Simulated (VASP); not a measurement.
# CeNiC2: energy above the lowest point against volume scale, fitted and tested on a withheld row

System: CeNiC2, 1 Ce, 1 Ni and 2 C in the cell, space group Amm2. From the study “CeNiC2 with rev-vdW-DF2 + U: from relaxation to properties”.

Method: rev-vdW-DF2, DFT+U (Ce f 7 eV, Ni d 3 eV), zero-moment start; plane waves and PAW (Ce, Ni, C) (VASP 6.6.1). Settings shared by all rows: PAW datasets (Ce, Ni, C), PAW release PBE 64, 5×5×5 k-mesh, ENCUT 520 eV, ISMEAR 0, SIGMA 0.05 eV. At rev-vdW-DF2 + U the magnetic starts gave no state below the non-magnetic one; other levels were not tested for magnetism. Spin-orbit coupling is left out, and with elements this heavy it would split and shift bands near the Fermi level. The k-sampling is coarse for a metal, so the Fermi level, pressures and the shape of the cell carry errors. No search among competing phases was made, and a listed structure need not be the one stable at ambient conditions. All values are for a static lattice at zero temperature.

The table, with one value held back:

| volume scale | energy above the lowest point (meV/atom) |
| --- | --- |
| 0.94 | 28.26 |
| 0.96 | 12.12 |
| 0.98 | 2.94 |
| 1 | 0.00 |
| 1.02 | ? |
| 1.04 | 10.27 |
| 1.06 | 22.39 |

**Question.** Fit the rows given and predict the energy above the lowest point at volume scale = 1.02.

**Law.** Energy against volume follows the Birch–Murnaghan form, which is a polynomial in the Eulerian strain: third order, a cubic in t = (V/1)^(−2/3) − 1. In symbols, E = c0 + c1 t + c2 t² + c3 t³, with energy above the lowest point in meV/atom.

**Fit.** Least squares on 6 rows gives c0 = -0.00258, c1 = 3.8673, c2 = 15677.2 and c3 = 3964.78.

```csv
volume scale,t,computed,fit,computed − fit
0.94,0.042113,28.26,28.260,0.000
0.96,0.027588,12.12,12.120,0.000
0.98,0.01356,2.94,2.942,-0.002
1,0,0.00,-0.003,0.003
1.04,-0.025808,10.27,10.272,-0.002
1.06,-0.038101,22.39,22.389,0.001
```

The slope vanishes at t = -1.23e-4, so the minimum lies at V = 1 × (1 + t)^(−3/2) = 1.

Shape and fractional positions are held, so this modulus can lie above that of a cell free to relax.

**Prediction.** At volume scale = 1.02, t = -0.013115, so the law predicts 2.634 meV/atom. The computed value is 2.65 meV/atom, 0.016 above the prediction. The row lies between fitted rows, so this is an interpolation. The miss is 10 times the rms residual of the fit, 0.002.

Wall times in the study that this comes from, which may hold more runs than are used here (VASP, SCF, rev-vdW-DF2+U, spin-polarised, CeNiC2, 4 atoms, k-mesh 5×5×5, cutoff 520 eV): 7 runs, 52 to 62 s each, on 8 MPI ranks of AMD EPYC 9R45 (Zen 5), shared host.

[Lines on the potential files, build, host, timing and source positions are cut from VASP's logs without a mark.]

[Logs are printed without paths, hosts, clocks, repeated set-up lines and the standing remarks that a program may print on its own settings, such as how far it seeks lower states.]

[Hosts, paths, dates, database ids (printed as entryN), source tags and the programs' standing remarks are cut or masked in the printed files.]

[A measured line is paired with the nearest computed mode of its activity, which favours agreement.]

[In band tables of VASP the shares of atoms and orbitals are scaled to a sum of 1 inside the atoms' spheres.]
